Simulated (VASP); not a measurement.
Set up this calculation in VASP 6.6.1, as the native input.

- Task: single point
- Functional: r2SCAN
- Potentials or basis: VASP PAW PBE potentials, release 64 (Cd, Ag)
- Cutoff: 520 eV
- k mesh: 14 × 14 × 14
- Occupations: gaussian, width 0.15 eV
- Spin: no spin polarisation
- Dipole correction: no
- Further INCAR settings: ALGO = Normal; EDIFF = 1e-06; NBANDS = 18

The system is CdAg.

```
CELL_PARAMETERS angstrom
3.33000 0.00000 0.00000
0.00000 3.33000 0.00000
0.00000 0.00000 3.49650
ATOMIC_POSITIONS crystal
Cd 0.50000 0.50000 0.50000
Ag 0.00000 0.00000 0.00000
```

This cell differs from its parent crystal: strain +0.000 along x and y, +0.050 along z.

One way to write it, as run:

POSCAR

```
CdAg
1.0
    3.3300000000      0.0000000000      0.0000000000
    0.0000000000      3.3300000000      0.0000000000
    0.0000000000      0.0000000000      3.4965000000
Cd Ag
1 1
Direct
    0.5000000000      0.5000000000      0.5000000000
    0.0000000000      0.0000000000      0.0000000000
```

INCAR.step1

```
SYSTEM = CdAg
PREC = Accurate ; ENCUT = 520
ISMEAR = 0 ; SIGMA = 0.15
LREAL = .False. ; LASPH = .True.
NELM = 100 ; NBANDS = 18
GGA = PE ; ALGO = Normal
EDIFF = 1E-4 ; LWAVE = .True.
LCHARG = .False.
```

INCAR.step2

```
SYSTEM = CdAg
PREC = Accurate ; ENCUT = 520
EDIFF = 1E-6 ; ISMEAR = 0
SIGMA = 0.15 ; LREAL = .False.
LASPH = .True. ; NELM = 100
ALGO = Normal ; ISIF = 2
LWAVE = .False. ; LCHARG = .False.
METAGGA = R2SCAN ; LMIXTAU = .True.
NBANDS = 18 ; ISTART = 1
```

KPOINTS

```
Automatic mesh
0
Gamma
  14 14 14
  0 0 0
```

Potentials or basis: VASP PAW PBE potentials, release 64 (Cd, Ag).

Command:

```console
$ cat potpaw_PBE.64/Cd/POTCAR potpaw_PBE.64/Ag/POTCAR > POTCAR
$ cp INCAR.step1 INCAR
$ mpirun -np 1 vasp_std > vasp.out
$ cp INCAR.step2 INCAR
$ mpirun -np 1 vasp_std > vasp.out
```

Results of the run:

```yaml
Pressure: -2.4 GPa
Band_gap_on_the_k_mesh: zero (an odd number of electrons rules out a gap without spin polarisation)
```

Caveat: the cell differs from its parent crystal (strain +0.000 along x and y, +0.050 along z); the PAW data sets were made with another functional, which shifts forces and pressure a little.

Wall time 3.8 min on 1 thread of Intel(R) Xeon(R) 6975P-C (Granite Rapids), with other jobs on the host, peak memory 0.33 GiB.
